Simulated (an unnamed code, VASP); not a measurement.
# Cross-check of Cu2O (Cuprite) between VASP and the unnamed code

One calculation is typed for both programs; each brings its own data sets and cutoff. How far apart do they land?

Main program and level: unnamed code; plane waves, with VASP 6.6.1 beside it; relaxation of cell and atoms at PBE with D3(BJ) and relaxation of cell and atoms at r2SCAN with rVV10.

The database entry behind the starting cell differs from later determinations by our own check (0.1 to 0.3 % short, probably kX units), so it need not match the best structure at ambient conditions.

## 1. The structure

Symmetry: Pn-3m, No. 224, cubic system. Conventional cell: a = 4.260 Å, b = 4.260 Å, c = 4.260 Å, α = 90.00°, β = 90.00°, γ = 90.00°. Nearest to Cu lie 2 O at 1.84 Å. Nearest to O lie 4 Cu at 1.84 Å. Farther neighbours and most contacts between anions are not listed.

Structure file:

```
Cu O
1.0
     4.26000    0.00000    0.00000
     0.00000    4.26000    0.00000
     0.00000    0.00000    4.26000
Cu O
4 2
Direct
  0.25000 0.25000 0.25000
  0.25000 0.75000 0.75000
  0.75000 0.75000 0.25000
  0.75000 0.25000 0.75000
  0.00000 0.00000 0.00000
  0.50000 0.50000 0.50000
```

## 2. VASP: relaxation of cell and atoms, PBE with D3(BJ)

The relaxed volume is the usual yardstick between codes: its relative difference is about their pressure difference at one cell divided by the bulk modulus.

Lines of VASP's logs that name or quote its potential files are left out.

INCAR

```
SYSTEM = Cu2O
PREC = Accurate
ENCUT = 560
EDIFF = 1E-06
NELM = 100
ISMEAR = -1
SIGMA = 0.05
LREAL = .FALSE.
ALGO = Normal
GGA = PE
IVDW = 12
NBANDS = 34
LASPH = .TRUE.
LORBIT = 11
LWAVE = .FALSE.
LCHARG = .FALSE.
KPAR = 4
IBRION = 2
NSW = 60
ISIF = 3
EDIFFG = -0.01
```

POSCAR

```
Cu2O
1.0
    4.2600000000      0.0000000000      0.0000000000
    0.0000000000      4.2600000000      0.0000000000
    0.0000000000      0.0000000000      4.2600000000
Cu O
4 2
Direct
    0.2500000000      0.2500000000      0.2500000000
    0.2500000000      0.7500000000      0.7500000000
    0.7500000000      0.7500000000      0.2500000000
    0.7500000000      0.2500000000      0.7500000000
    0.0000000000      0.0000000000      0.0000000000
    0.5000000000      0.5000000000      0.5000000000
```

KPOINTS

```
Automatic mesh
0
Gamma
5 5 5
0 0 0
```

Potentials, in the order of the species: Cu and O (PBE family, release 64).

Command:

```sh
mpirun -np 4 vasp_std
```

Numbers of over 12 decimals in the logs are rounded to 6 here.

Log:

```text
[banner, memory and clock lines left out]
running    4 mpi-ranks, on    1 nodes
 distrk:  each k-point on    1 cores,    4 groups
 distr:  one band on    1 cores,    1 groups

 POSCAR found type information on POSCAR CuO
 POSCAR found :  2 types and       6 ions
 LDA part: xc-table for (Slater+PW92), standard interpolation
 POSCAR, INCAR and KPOINTS ok, starting setup
 FFT: planning ... GRIDC
 FFT: planning ... GRID_SOFT
 FFT: planning ... GRID
 WAVECAR not read
 entering main loop
       N       E                     dE             d eps       ncg     rms          rms(c)
DAV:   1     0.544098810736E+03    0.54410E+03   -0.26838E+04   680   0.278E+03
DAV:   2     0.651860280168E+02   -0.47891E+03   -0.46451E+03   680   0.489E+02
DAV:   3    -0.267622980983E+02   -0.91948E+02   -0.88452E+02   960   0.235E+02
DAV:   4    -0.332807983037E+02   -0.65185E+01   -0.64348E+01  1050   0.678E+01
DAV:   5    -0.333792214125E+02   -0.98423E-01   -0.97455E-01   946   0.961E+00    0.185E+01
DAV:   6    -0.304307493252E+02    0.29485E+01   -0.61215E+01   898   0.147E+02    0.124E+01
DAV:   7    -0.271869119308E+02    0.32438E+01   -0.15089E+01   894   0.944E+01    0.322E+00
DAV:   8    -0.272851389246E+02   -0.98227E-01   -0.17995E+00   832   0.821E+00    0.163E+00
DAV:   9    -0.272612602957E+02    0.23879E-01   -0.99102E-02   950   0.429E+00    0.641E-01
DAV:  10    -0.272550425932E+02    0.62177E-02   -0.41808E-02   948   0.324E+00    0.298E-01
DAV:  11    -0.272538394192E+02    0.12032E-02   -0.91002E-03  1144   0.111E+00    0.904E-02
DAV:  12    -0.272536973468E+02    0.14207E-03   -0.11332E-03   926   0.340E-01    0.239E-02
DAV:  13    -0.272537094881E+02   -0.12141E-04   -0.17157E-04   924   0.162E-01    0.891E-03
DAV:  14    -0.272537083282E+02    0.11599E-05   -0.12160E-05   832   0.736E-02    0.321E-03
DAV:  15    -0.272537081584E+02    0.16985E-06   -0.72586E-07   424   0.202E-02
   1 F= -.29105215E+02 E0= -.29105159E+02  d E =-.291052E+02
 curvature:   0.00 expect dE= 0.000E+00 dE for cont linesearch  0.000E+00
 trial: gam= 0.00000 g(F)=  0.609E-56 g(S)=  0.806E-04 ort = 0.000E+00 (trialstep = 0.100E+01)
 search vector abs. value=  0.806E-04
 reached required accuracy - stopping structural energy minimisation
```

Parts of OUTCAR (step 2):

```text
ion  position               nearest neighbor table
   1  0.250  0.250  0.250-   5 1.84   6 1.84
   2  0.250  0.750  0.750-   5 1.84   6 1.84
   3  0.750  0.750  0.250-   5 1.84   6 1.84
   4  0.750  0.250  0.750-   5 1.84   6 1.84
   5  0.000  0.000  0.000-   1 1.84   2 1.84   3 1.84   4 1.84
   6  0.500  0.500  0.500-   1 1.84   2 1.84   3 1.84   4 1.84

  LATTYP: Found a simple cubic cell.
 ALAT       =     4.2600000000

 Subroutine GETGRP returns: Found 48 space group operations
 (whereof 24 operations were pure point group operations)

The static configuration has the point symmetry T_d .
 The point group associated with its full space group is O_h .

 Found     10 irreducible k-points:

   k-points           NKPTS =     10   k-points in BZ     NKDIM =     10   number of bands    NBANDS=     34

   dimension x,y,z NGX =    36 NGY =   36 NGZ =   36
   dimension x,y,z NGXF=    72 NGYF=   72 NGZF=   72

   ENCUT  =  560.0 eV  41.16 Ry    6.42 a.u.   8.22  8.22  8.22*2*pi/ulx,y,z

   NELECT =      56.0000    total number of electrons

 k-points in reciprocal lattice and weights: Automatic mesh
   0.00000000  0.00000000  0.00000000       0.008
   0.20000000  0.00000000  0.00000000       0.048
   0.40000000  0.00000000  0.00000000       0.048
   0.20000000  0.20000000  0.00000000       0.096
   0.40000000  0.20000000  0.00000000       0.192
   0.40000000  0.40000000  0.00000000       0.096
   0.20000000  0.20000000  0.20000000       0.064
   0.40000000  0.20000000  0.20000000       0.192
   0.40000000  0.40000000  0.20000000       0.192
   0.40000000  0.40000000  0.40000000       0.064

 average (electrostatic) potential at core
       1 -66.0479       2 -66.0479       3 -66.0479       4 -66.0479       5 -71.9794
       6 -71.9794

 E-fermi :   5.0859

 k-point     1 :       0.0000    0.0000    0.0000
  band No.  band energies     occupation
    ...
     24       3.2012      2.00000
     25       3.2012      2.00000
     26       4.7759      1.99595
     27       4.7759      1.99595
     28       4.7759      1.99595
     29       5.3147      0.02039
     30       6.0270      0.00000
     31       6.0270      0.00000
     32      12.7258      0.00000
     33      12.7258      0.00000
    ...

 k-point     2 :       0.2000    0.0000    0.0000
  band No.  band energies     occupation
    ...
     24       3.1793      2.00000
     25       3.1793      2.00000
     26       3.7101      2.00000
     27       4.6790      1.99942
     28       4.6790      1.99942
     29       5.6599      0.00002
     30       6.6355      0.00000
     31       7.1379      0.00000
     32      12.1792      0.00000
     33      12.4252      0.00000
    ...

 k-point     3 :       0.4000    0.0000    0.0000
  band No.  band energies     occupation
    ...
     24       3.0939      2.00000
     25       3.4898      2.00000
     26       3.4898      2.00000
     27       4.4454      1.99999
     28       4.4454      1.99999
     29       6.5451      0.00000
     30       7.4308      0.00000
     31       8.0883      0.00000
     32      10.0554      0.00000
     33      12.2563      0.00000
    ...

 Edisp (eV)   -1.85151

  Total       0.05779     0.05779     0.05779    -0.00000     0.00000     0.00000
  in kB       1.19769     1.19769     1.19769    -0.00000     0.00000     0.00000
  external pressure =        1.20 kB  Pullay stress =        0.00 kB

  energy-cutoff  :      560.00
  volume of cell :       77.31
      direct lattice vectors                 reciprocal lattice vectors
     4.260000000  0.000000000  0.000000000     0.234741784  0.000000000  0.000000000
     0.000000000  4.260000000  0.000000000     0.000000000  0.234741784  0.000000000
     0.000000000  0.000000000  4.260000000     0.000000000  0.000000000  0.234741784

 POSITION                                       TOTAL-FORCE (eV/Angst)
 -----------------------------------------------------------------------------------
      1.06500      1.06500      1.06500        -0.000000      0.000000     -0.000000
      1.06500      3.19500      3.19500         0.000000     -0.000000     -0.000000
      3.19500      3.19500      1.06500         0.000000      0.000000      0.000000
      3.19500      1.06500      3.19500        -0.000000     -0.000000      0.000000
      0.00000      0.00000      0.00000         0.000000      0.000000     -0.000000
      2.13000      2.13000      2.13000         0.000000      0.000000     -0.000000
 -----------------------------------------------------------------------------------
    total drift:                                0.000000      0.000000      0.000000

  FREE ENERGIE OF THE ION-ELECTRON SYSTEM (eV)
  ---------------------------------------------------
  free  energy   TOTEN  =       -29.1052153044 eV

  energy  without entropy=      -29.1051024126  energy(sigma->0) =      -29.10515886

 reached required accuracy - stopping structural energy minimisation

 total charge
# of ion       s       p       d       tot
------------------------------------------
    1        0.426   0.326   9.227   9.979
    2        0.426   0.326   9.227   9.979
    3        0.426   0.326   9.227   9.979
    4        0.426   0.326   9.227   9.979
    5        1.542   3.487   0.000   5.029
    6        1.542   3.487   0.000   5.029
--------------------------------------------------
tot          4.788   8.278  36.907  49.973

[... 3 further parts left out ...]
```

CONTCAR:

```
Cu2O
   1.00000000000000
     4.2599999999999998    0.0000000000000000    0.0000000000000000
     0.0000000000000000    4.2599999999999998    0.0000000000000000
     0.0000000000000000    0.0000000000000000    4.2599999999999998
  Cu              O
     4     2
Direct
     0.2500000000000000    0.2500000000000000    0.2500000000000000
     0.2500000000000000    0.7500000000000000    0.7500000000000000
     0.7500000000000000    0.7500000000000000    0.2500000000000000
     0.7500000000000000    0.2500000000000000    0.7500000000000000
     0.0000000000000000    0.0000000000000000    0.0000000000000000
     0.5000000000000000    0.5000000000000000    0.5000000000000000
```

This run has no spin polarisation, so a moment on Cu, if there is one, isn't seen.

## 3. The unnamed code: relaxation of cell and atoms, PBE with D3(BJ)

The unnamed code runs on its default PAW (the set named soft_2) files.

The same cell, functional, mesh and smearing now go to the unnamed code, which takes its cutoff from its data sets.

input.yaml

```yaml
crystal:
  lattice:
    - [4.26, 0.0, 0.0]
    - [0.0, 4.26, 0.0]
    - [0.0, 0.0, 4.26]
  atoms:
    - { symbol: Cu, position: [0.25, 0.25, 0.25] }
    - { symbol: Cu, position: [0.25, 0.75, 0.75] }
    - { symbol: Cu, position: [0.75, 0.75, 0.25] }
    - { symbol: Cu, position: [0.75, 0.25, 0.75] }
    - { symbol: O, position: [0.0, 0.0, 0.0] }
    - { symbol: O, position: [0.5, 0.5, 0.5] }
hamiltonian:
  xc: pbe
  pseudopotentials: { kind: paw }
  dispersion: d3bj
kpoints:
  mp_grid: { grid: [5, 5, 5] }
scf:
  occupations: { method: fermi_dirac, width: 0.05 }
relax:
  f_tol: 0.01
  max_steps: 60
  cell: { stress_tol: 0.05 }
output:
  forces: true
  stress: true
```

Command:

```sh
dft run input.yaml --threads 4 --pin off --max-ram 9216MiB --backend cpu --events-out ev --progress --plain --runs-dir out
```

Log:

```text
Engine: dft, aarch64-unknown-linux-gnu
Pseudopotentials: kind: paw
Pseudopotential: Cu, paw, valence charge 19, recommended cutoff 420 eV (normal), Cu.paw
Pseudopotential: O, paw, valence charge 6, recommended cutoff 420 eV (normal), O.paw
Functional definition: PBE
  parameter kappa = 0.804
  parameter beta = 0.066725
  exchange = pbe_x(kappa = kappa, mu = beta*pi^2/3)
  correlation = pbe_c(beta = beta)
Crystal: 6 atoms, lattice volume = 77.309 Å³
Basis set: ecut = 420 eV, 1503 PW (Γ), exchange–correlation on 60×60×60 points (8 copies of the dense FFT grid, shifted against one another)
Bands: 53, of which v1, the nominal top of the filled ones, is band 44 counted from 1 (43 counted from 0)
Symmetry: 48 space group operations
Space group: Pn-3m (ITA 224), of the structure as read, at distance tolerance 4.3e-5 Å
k-points: 10 of 125
Non-local potential: Cu, projectors of the file, l = 0: 3, l = 1: 2, l = 2: 3, l = 3: 1
Non-local potential: O, projectors of the file, l = 0: 2, l = 1: 2, l = 2: 1
PAW form: soft (Blöchl's): semilocal exchange-correlation on the pseudo side does not see the compensation charge
PAW one-centre angular grid: Cu, 590 points (default); XC on 64 Gauss nodes
PAW one-centre angular grid: O, 110 points (default); XC on 64 Gauss nodes
Initial density: superposition of atomic densities (neutral atoms: chi_scale 0, normalization atom), corrected by the library's trained network
Initial wavefunctions: pseudopotential atomic-orbital guess
Functional: x = pbe(κ = 0.804, μ = 0.219515), c = pbe(β = 0.066725)
SCF iter   1: F=—  HF=-27634.819480 eV  |F-HF|=—  |Δ(HF+E_count)|=         —  Δρ=1.46e-3  dr2=8.42e-4  ethr=1.77e-3  ⟨swp⟩=6.2  Hψ=1939  notcnv=0  defer=3
preconditioner: auto → Resta (q_TF=auto, 2.788 Å⁻¹)  ε∞=11.0  [insulator: Δε(μ)=0.536 eV  Ē_g=10.016 eV  σ=0.050 eV  W_gap=0.99  n_scr=26 (ndim 8)  ℏωp=31.6 eV  f_vac=0.023  D(μ)=0.01/eV (n_scr^D=0)  ε∞_Penn≈11.0]
SCF iter   2: F=—  HF=-27634.820015 eV  |F-HF|=—  |Δ(HF+E_count)|=   5.35e-4  Δρ=6.25e-4  dr2=1.84e-4  ethr=9.56e-7  ⟨swp⟩=3.1  Hψ=1037  notcnv=0  defer=6
SCF iter   3: F=—  HF=-27634.820246 eV  |F-HF|=—  |Δ(HF+E_count)|=   2.31e-4  Δρ=7.90e-4  dr2=2.80e-4  ethr=2.09e-7  ⟨swp⟩=2.0  Hψ=911  notcnv=0  defer=6
SCF iter   4: F=—  HF=-27634.820220 eV  |F-HF|=—  |Δ(HF+E_count)|=   2.58e-5  Δρ=1.53e-4  dr2=1.35e-5  ethr=2.09e-7  ⟨swp⟩=2.0  Hψ=700  notcnv=0  defer=6
SCF iter   5: F=—  HF=-27634.820055 eV  |F-HF|=—  |Δ(HF+E_count)|=   1.66e-4  Δρ=9.23e-5  dr2=5.67e-6  ethr=1.53e-8  ⟨swp⟩=2.0  Hψ=777  notcnv=0  defer=6
SCF iter   6: F=—  HF=-27634.820054 eV  |F-HF|=—  |Δ(HF+E_count)|=   5.79e-7  Δρ=5.02e-5  dr2=1.18e-6  ethr=6.44e-9  ⟨swp⟩=2.0  Hψ=756  notcnv=0  defer=6
SCF iter   7: F=—  HF=-27634.820054 eV  |F-HF|=—  |Δ(HF+E_count)|=   2.11e-7  Δρ=1.77e-5  dr2=1.12e-7  ethr=1.34e-9  ⟨swp⟩=2.0  Hψ=777  notcnv=0  defer=6
SCF iter   8: F=-27634.820054 eV  HF=-27634.820054 eV  |F-HF|=8.28e-9  |Δ(HF+E_count)|=   6.76e-8  Δρ=8.80e-6  dr2=2.99e-8  ethr=1.14e-10  ⟨swp⟩=3.9  Hψ=1650  notcnv=0
SCF 1 converged in 8 iterations: F = -27634.820054 eV  dr2 = 2.99e-8
  greatest PAW one-centre occupation: 1.000 electrons in one spin orbital (limit 2), on the Cu atom at site 1 (counted from 0), in its partial waves of l = 0
relax step   1: F+E_penalty+E_count = -27634.82005380 eV  Δ(F+E_penalty+E_count) = +0.000e0 eV  max|allowed force component| = 3.084e-18 eV/Å  Δτ_max = 0.0000 Å  P = -0.682 GPa  Ω = 77.309 Å³  (8 SCF iters, dr2 threshold 1.00e-7 eV, accepted)
[...]
relax step   2: F+E_penalty+E_count = -27634.82119235 eV  Δ(F+E_penalty+E_count) = -1.139e-3 eV  max|allowed force component| = 1.966e-17 eV/Å  Δτ_max = 0.0000 Å  P = -0.364 GPa  Ω = 77.108 Å³  energy of the carried Pulay correction = +4.838e-4 eV  (4 SCF iters, dr2 threshold 6.00e-7 eV, accepted)
[...]
relax step   3: F+E_penalty+E_count = -27634.82199778 eV  Δ(F+E_penalty+E_count) = -8.054e-4 eV  max|allowed force component| = 1.619e-17 eV/Å  Δτ_max = 0.0000 Å  P = +0.005 GPa  Ω = 76.880 Å³  energy of the carried Pulay correction = +1.034e-3 eV  (6 SCF iters, dr2 threshold 3.31e-7 eV, accepted)
[...]
relax step   4: F+E_penalty+E_count = -27634.82120480 eV  Δ(F+E_penalty+E_count) = +7.930e-4 eV  max|allowed force component| = 1.696e-17 eV/Å  Δτ_max = 0.0000 Å  P = -0.013 GPa  Ω = 76.880 Å³  stress off target by 1.26e-2 GPa  SCF on the basis re-selected at this cell (its energy is not comparable with the rows above)  (7 SCF iters)
basis re-selected at this cell: Δ(F+E_penalty+E_count) = +7.930e-4 eV, ΔP = -0.018 GPa vs the last step (what re-selecting the basis moved, of the pressure what is left beyond the Pulay correction that the steps carried, after the strain that the cell walked since its last selection, with what the two solves' SCF thresholds leave and, on support functions, any second-order correction that the steps lacked; it is no m [...]
SCF converged after 7 iterations
Free energy (F): -27634.821205 eV
Harris-Foulkes:  -27634.821205 eV  (|F-HF|=7.28e-12)
Internal energy: -27634.821100 eV  (E = F + TS)
E sigma→0 (E₀):  -27634.821152 eV
Entropy (-TS):   -0.000105 eV (-0.017 meV/atom)
Fermi energy:    11.411202 eV
--- Per-component energies (eV) ---
  E_band       = -1823.713343
  E_kinetic    = 1545.318542
  E_local      = -19700.877634  (includes V_loc(G=0)·N_el)
  E_nonlocal   = 1675.769421
  E_hartree    = 8599.806376
  E_xc         = -498.951575
  E_vxc        = -641.422632  (∫ρ·V_xc dr)
  E_paw        = -6981.053364  (= ΣΔE_a)
  E_vpaw       = -1902.120248  (= ΣTr[D̂ρ^β])
  E_aug_tail   = 0.006030  (compensation charges beyond the density's cutoff)
  E_ewald      = -12272.976398
  E_disp       = -1.862496  (pairwise vdW)
  E_smearing   = -0.000105  (= −TS)
  E_closure    = -0.000000  (closes the sum)
  Σ components = -27634.821205   (vs F -27634.821205, Δ=0.00e0)
--- Forces (eV/Å), atoms counted from 1 ---
  atom   1  Cu    -0.00000000    -0.00000000    -0.00000000
  atom   2  Cu    -0.00000000     0.00000000    -0.00000000
  atom   3  Cu    -0.00000000     0.00000000    -0.00000000
  atom   4  Cu     0.00000000    -0.00000000    -0.00000000
  atom   5  O      0.00000000     0.00000000    -0.00000000
  atom   6  O     -0.00000000    -0.00000000     0.00000000
  max |Σ_I F_I| component: 2.31e-18 eV/Å
--- Stress (GPa, compression-positive) ---
       -0.012627       0.000000       0.000000
        0.000000      -0.012627       0.000000
        0.000000       0.000000      -0.012627
  P = ⅓ Tr σ = -0.0126 GPa (-0.126 kbar)
--- Relaxed structure (3 steps of the walk, 3 accepted, 1 SCFs on fresh bases) ---
  F+E_penalty+E_count = -27634.82120480 eV   max|allowed force component| = 1.696e-17 eV/Å   (the final SCF, on the basis selected at the relaxed cell)
  cell:  # Å, volume = 76.8803 Å³
    - [4.252115, 0, 0]
    - [0, 4.252115, 0]
    - [0, 0, 4.252115]
  atoms:
    - { symbol: Cu, position: [0.25, 0.25, 0.25] }
    - { symbol: Cu, position: [0.25, 0.75, 0.75] }
    - { symbol: Cu, position: [0.75, 0.75, 0.25] }
    - { symbol: Cu, position: [0.75, 0.25, 0.75] }
    - { symbol: O, position: [0, 0, 0] }
    - { symbol: O, position: [0.5, 0.5, 0.5] }
```

Run time: 2.8 s. Hardware: 4 threads of Arm Neoverse V1, shared host; peak memory 0.4 GiB; 9.9 s of CPU time.

## 4. Comparison

Known differences besides the potentials themselves: both relaxations stop at a tolerance, which leaves soft axes loose, and VASP keeps its plane-wave basis; the data sets hold 88 valence electrons in the unnamed code (default PAW (the set named soft_2) files) and 56 in VASP; the cutoff is 420 eV in the unnamed code and 560 eV in VASP; the unnamed code adds a Pulay correction to the stress that steers its cell, VASP none. Total energies have different zeros and are not compared.

The two programs side by side:

```
                                         quantity  unnamed  VASP  difference
                                      volume (Å³)   76.88  77.31     -0.55 %
edge a after relaxation, in the typed setting (Å)   4.252  4.260     -0.19 %
```

The walks stopped with -0.01 GPa left in the unnamed code and 0.12 GPa in VASP; each walk ends within a tolerance, so the volume difference is uncertain by about these residues over the bulk modulus, most in soft cells.

[end of part 1 of 2]

[Lines on the potential files, build, host, timing and source positions are cut from VASP's logs without a mark.]

[Logs are printed without paths, hosts, clocks, repeated set-up lines and the standing remarks that a program may print on its own settings, such as how far it seeks lower states.]

[Hosts, paths, dates, database ids (printed as entryN), source tags and the programs' standing remarks are cut or masked in the printed files.]
